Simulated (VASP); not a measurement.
# SnPPd5 (P4/mmm) in VASP: further runs, part 2 of 2

VASP 6.6.1.

### Step 3. Single point, LDA

The input, run.py:

```python
from ase.calculators.vasp import Vasp
from ase.dft.bandgap import bandgap
from ase.io import read

atoms = read('SnPPd5.xyz')
calc = Vasp(
    directory='calc',
    xc='lda',
    pp='LDA',
    setups='materialsproject',
    prec='Accurate',
    encut=520,
    ediff=1e-06,
    ismear=0,
    sigma=0.1,
    lreal=False,
    lasph=True,
    nelm=80,
    algo='Normal',
    isif=2,
    lwave=False,
    lcharg=False,
    kpts=[7, 7, 4],
    gamma=True,
    nbands=44,
)
atoms.calc = calc

print('energy (eV):', atoms.get_potential_energy())
print('free energy (eV):', atoms.get_potential_energy(force_consistent=True))
print('forces (eV/A):')
print(atoms.get_forces())
print('stress (eV/A^3, Voigt):', atoms.get_stress())
print('Fermi level (eV):', calc.get_fermi_level())
gap, top, bottom = bandgap(calc)
print('band gap (eV):', gap, 'from (spin, k, band)', top, 'to', bottom)
```

The input, SnPPd5.xyz:

```xyz
7
Lattice="3.9599820000 0.0000000000 0.0000000000 0.0000000000 3.9599820000 0.0000000000 0.0000000000 0.0000000000 6.9889915100" Properties=species:S:1:pos:R:3 pbc="T T T"
Sn     1.9799910000      1.9799910000      0.0000000000
Pd     0.0000000000      0.0000000000      0.0000000000
Pd     1.9799910000      0.0000000000      4.8973118733
Pd     1.9799910000      0.0000000000      2.0916796367
Pd     0.0000000000      1.9799910000      4.8973118733
Pd     0.0000000000      1.9799910000      2.0916796367
P      0.0000000000      0.0000000000      3.4944957550
```

Potentials or basis: VASP PAW LDA potentials, release 64 (Sn_d, Pd, P).

Started as:

```console
> python run.py
```

Log:

```text
energy (eV): -46.97596305
free energy (eV): -46.9882179
forces (eV/A):
[[-0.         -0.          0.        ]
 [-0.         -0.          0.        ]
 [ 0.          0.         -0.01077354]
 [-0.         -0.          0.01077354]
 [ 0.          0.         -0.01077354]
 [-0.          0.          0.01077354]
 [-0.         -0.          0.        ]]
stress (eV/A^3, Voigt): [ 0.05191285  0.05191285  0.051073    0.          0.         -0.        ]
Fermi level (eV): 10.41624365
band gap (eV): 0.0 from (spin, k, band) (None, None, None) to (None, None, None)
```

OUTCAR:

```text
ENCUT = 520.000000
   EDIFF = 1.00e-06
   PREC = Accurate
   ISIF = 2
   ISMEAR = 0
   NELM = 80
   LASPH = .TRUE.
   LREAL = .FALSE.

 ion  position               nearest neighbor table
   1  0.500  0.500  0.000-   2 2.80   2 2.80   2 2.80   2 2.80   6 2.88   3 2.88   3 2.88   4 2.88
                             4 2.88   5 2.88   6 2.88   5 2.88
   2  0.000  0.000  0.000-   1 2.80   1 2.80   1 2.80   1 2.80   6 2.88   3 2.88   5 2.88   6 2.88
                             4 2.88   3 2.88   4 2.88   5 2.88
   3  0.500  0.000  0.701-   7 2.43   7 2.43   5 2.80   5 2.80   5 2.80   5 2.80   4 2.81   2 2.88
                             1 2.88   1 2.88   2 2.88
   4  0.500  0.000  0.299-   7 2.43   7 2.43   6 2.80   6 2.80   6 2.80   6 2.80   3 2.81   2 2.88
                             1 2.88   1 2.88   2 2.88
   5  0.000  0.500  0.701-   7 2.43   7 2.43   3 2.80   3 2.80   3 2.80   3 2.80   6 2.81   1 2.88
                             1 2.88   2 2.88   2 2.88
   6  0.000  0.500  0.299-   7 2.43   7 2.43   4 2.80   4 2.80   4 2.80   4 2.80   5 2.81   1 2.88
                             1 2.88   2 2.88   2 2.88
   7  0.000  0.000  0.500-   3 2.43   4 2.43   5 2.43   6 2.43   5 2.43   6 2.43   3 2.43   4 2.43

  LATTYP: Found a simple tetragonal cell.
 ALAT       =     3.9599820000
 C/A-ratio  =     1.7649048683

  Lattice vectors:

 A1 = (   3.9599820000,   0.0000000000,   0.0000000000)
 A2 = (   0.0000000000,   3.9599820000,   0.0000000000)
 A3 = (   0.0000000000,   0.0000000000,   6.9889915100)

Analysis of symmetry for initial positions (statically):
=====================================================================
 Subroutine PRICEL returns:
 Original cell was already a primitive cell.

 Routine SETGRP: Setting up the symmetry group for a
 simple tetragonal supercell.

 Subroutine GETGRP returns: Found 16 space group operations
 (whereof 16 operations were pure point group operations)
 out of a pool of 16 trial point group operations.

The static configuration has the point symmetry D_4h.

Analysis of symmetry for dynamics (positions and initial velocities):
=====================================================================
 Subroutine PRICEL returns:
 Original cell was already a primitive cell.

 Routine SETGRP: Setting up the symmetry group for a
 simple tetragonal supercell.

 Subroutine GETGRP returns: Found 16 space group operations
 (whereof 16 operations were pure point group operations)
 out of a pool of 16 trial point group operations.

The dynamic configuration has the point symmetry D_4h.

[... 115 lines left out ...]
   ISYM   =      2    0-nonsym 1-usesym 2-fastsym
   POTIM  = 0.5000    time-step for ionic-motion
   TEBEG  =    0.0;   TEEND  =   0.0 temperature during run
   PSTRESS=    0.0 pullay stress
   NELECT =      69.0000    total number of electrons
   NUPDOWN=      -1.0000    fix difference up-down
   EMIN   =  10.00;   EMAX   =-10.00  energy-range for DOS
   EFERMI =   0.00;   METHOD = LEGACY
   ISMEAR =     0;   SIGMA  =   0.10  broadening in eV -4-tet -1-fermi 0-gaus
   EFERMI_NEDOS =   21; number of points for ismear=-14 and -15
   IALGO  =     38    algorithm
   IMIX   =      4    mixing-type and parameters
     AMIX     =   0.40;   BMIX     =  1.00
     AMIX_MAG =   1.60;   BMIX_MAG =  1.00
  volume/ion in A,a.u.               =      15.66       105.66
  Fermi-wavevector in a.u.,A,eV,Ry     =   1.403107  2.651488 26.785927  1.968710
  Thomas-Fermi vector in A             =   2.525802
   LORBIT       =      0    0 simple, 1 ext, 2 COOP (PROOUT), +10 PAW based schemes
   GGA     = CA    functional components
   LHFCALC =     F    Hartree Fock is set to
   AEXX    =    0.0000 exact exchange contribution
   IVDW    =     0    specifies the selected vdW correction
   LEPSILON=     F    determine dielectric tensor
   LRPA    =     F    only Hartree local field effects (RPA)
 non-spin polarized calculation
 Gauss-broadening in eV      SIGMA  =   0.10
  energy-cutoff  :      520.00
  volume of cell :      109.60
 maximum number of plane-waves:      2994
 NGX is ok and might be reduce to    30
   NGX = 15   NGY = 15   NGZ = 25

 number of electron      68.9999989 magnetization

 Free energy of the ion-electron system (eV)
  ---------------------------------------------------
  ext. energy  EPLUGINS =         0.00000000
  ---------------------------------------------------
  free energy    TOTEN  =       -46.98821790 eV

  energy without entropy =      -46.96370819  energy(sigma->0) =      -46.97596305

 E-fermi :  10.4162     XC(G=0): -12.8420

 val. band max:       10.4078099171   @ k =   0.1429   0.0000   0.0000
 cond. band min:      10.4194953604   @ k =   0.4286   0.1429   0.2500
 fundamental gap:      0.0116854433
 Fermi energy:        10.4162436463

 k-point     1 :       0.0000    0.0000    0.0000
  band No.  band energies     occupation
      1     -11.2374      2.00000
      2     -11.2364      2.00000
      3     -11.2292      2.00000
      4     -11.2199      2.00000
      5     -11.2199      2.00000
      6      -2.2982      2.00000
[... 1117 lines left out ...]
     43      16.9998      0.00000
     44      17.4990      0.00000

 [... further k-points ...]

------------------------ aborting loop because EDIFF is reached ----------------------------------------

  FORCE on cell =-STRESS in cart. coord.  units (eV):
  Direction    XX          YY          ZZ          XY          YZ          ZX
  --------------------------------------------------------------------------------------
  -------------------------------------------------------------------------------------
  Total       -5.6895201     -5.6895201     -5.5974745      0.0000000      0.0000000     -0.0000000
  in kB      -83.1735580    -83.1735580    -81.8279689      0.0000000      0.0000000     -0.0000000
  external PRESSURE =     -82.7250283 kB  Pullay stress =       0.0000000 kB

 VOLUME and BASIS-vectors are now :
 -----------------------------------------------------------------------------
  energy-cutoff  :      520.00
  volume of cell :      109.60
      direct lattice vectors                 reciprocal lattice vectors
     3.959982000  0.000000000  0.000000000     0.252526400  0.000000000  0.000000000
     0.000000000  3.959982000  0.000000000     0.000000000  0.252526400  0.000000000
     0.000000000  0.000000000  6.988991510     0.000000000  0.000000000  0.143082160

 POSITION                                       TOTAL-FORCE (eV/Angst)
 -----------------------------------------------------------------------------------
      1.97999      1.97999      0.00000        -0.000000     -0.000000      0.000000
      0.00000      0.00000      0.00000        -0.000000     -0.000000      0.000000
      1.97999      0.00000      4.89731         0.000000      0.000000     -0.010774
      1.97999      0.00000      2.09168        -0.000000     -0.000000      0.010774
      0.00000      1.97999      4.89731         0.000000      0.000000     -0.010774
      0.00000      1.97999      2.09168        -0.000000      0.000000      0.010774
      0.00000      0.00000      3.49450        -0.000000     -0.000000      0.000000
 -----------------------------------------------------------------------------------
    total drift:                                0.000000      0.000000     -0.000000

  FREE ENERGIE OF THE ION-ELECTRON SYSTEM (eV)
  ---------------------------------------------------
  free  energy   TOTEN  =       -46.9882179035 eV

  energy  without entropy=      -46.9637081916  energy(sigma->0) =      -46.97596305
```

INCAR:

```text
ENCUT = 520.000000
SIGMA = 0.100000
EDIFF = 1.00e-06
ALGO = Normal
PREC = Accurate
ISIF = 2
ISMEAR = 0
NBANDS = 44
NELM = 80
LASPH = .TRUE.
LCHARG = .FALSE.
LWAVE = .FALSE.
LREAL = .FALSE.
```

It took 2.3 min on 1 thread of AMD EPYC 7R43 (Zen 3), shared host; peak memory 0.21 GiB.

Results:

| Property | Result |
| --- | --- |
| Free energy | -46.9882 eV |
| Pressure | -8.3 GPa |
| Largest force | 0.011 eV/Å |
| Band gap on the k mesh | none (metal or under the smearing width) |

Forces in eV/Å, atoms in the order of the input:
```
Sn   0.000  0.000  0.000
Pd   0.000  0.000  0.000
Pd   0.000  0.000 -0.011
Pd   0.000  0.000  0.011
Pd   0.000  0.000 -0.011
Pd   0.000  0.000  0.011
P    0.000  0.000  0.000
```

### Step 4. Atomic charges, PBEsol+D4

The input, INCAR:

```
PREC = Accurate
ENCUT = 520
EDIFF = 1E-7
ISMEAR = -1
SIGMA = 0.1
LREAL = False
LASPH = True
NELM = 60
ALGO = Fast
ISIF = 2
LWAVE = False
LCHARG = False
GGA = PS
IVDW = 13
LORBIT = 11
```

The input, KPOINTS:

```
Automatic mesh
0
Gamma
  7 7 4
```

The input, POSCAR:

```
SnPPd5
1.0
    3.9599820000      0.0000000000      0.0000000000
    0.0000000000      3.9599820000      0.0000000000
    0.0000000000      0.0000000000      6.9889915100
Sn Pd P
1 5 1
Cartesian
    1.9799910000      1.9799910000      0.0000000000
    0.0000000000      0.0000000000      0.0000000000
    1.9799910000      0.0000000000      4.8973118733
    1.9799910000      0.0000000000      2.0916796367
    0.0000000000      1.9799910000      4.8973118733
    0.0000000000      1.9799910000      2.0916796367
    0.0000000000      0.0000000000      3.4944957550
```

Potentials or basis: VASP PAW PBE potentials, release 64 (Sn_d, Pd, P).

Started as:

```console
> cat potpaw_PBE.64/Sn_d/POTCAR potpaw_PBE.64/Pd/POTCAR potpaw_PBE.64/P/POTCAR > POTCAR
> mpirun -np 1 vasp_std > vasp.out
```

Wall time 3 min (1 thread of AMD EPYC 7R43 (Zen 3), shared host); peak memory 0.25 GiB.

The run converged. Its results:

```
Free energy                                           : -45.9998 eV
Pressure                                              : -7.0 GPa
Band gap on the k mesh                                : none (metal or under the smearing width)
Valence electrons inside the program's atomic spheres : Sn 12.27; Pd 9.49, 9.56; P 2.36
Dispersion energy per atom                            : -0.295 eV
```

Stress tensor (GPa, compression positive):
```
-6.85  0.00  0.00
 0.00 -6.85  0.00
 0.00  0.00 -7.27
```

Levels at points of the mesh, in eV from the Fermi level:
```csv
k point,band 31,band 32,band 33,band 34,band 35,band 36,band 37,band 38
"(0.00, 0.00, 0.00)",-1.60,-0.95,-0.95,-0.80,-0.76,1.90,2.12,3.15
"(0.00, 0.00, 0.50)",-1.05,-0.80,-0.77,0.62,1.20,1.20,1.24,1.24
```

Caveat: the PAW data sets were made with another functional, which shifts forces and pressure a little; pairwise dispersion overbinds metals, which lowers pressure and volume.
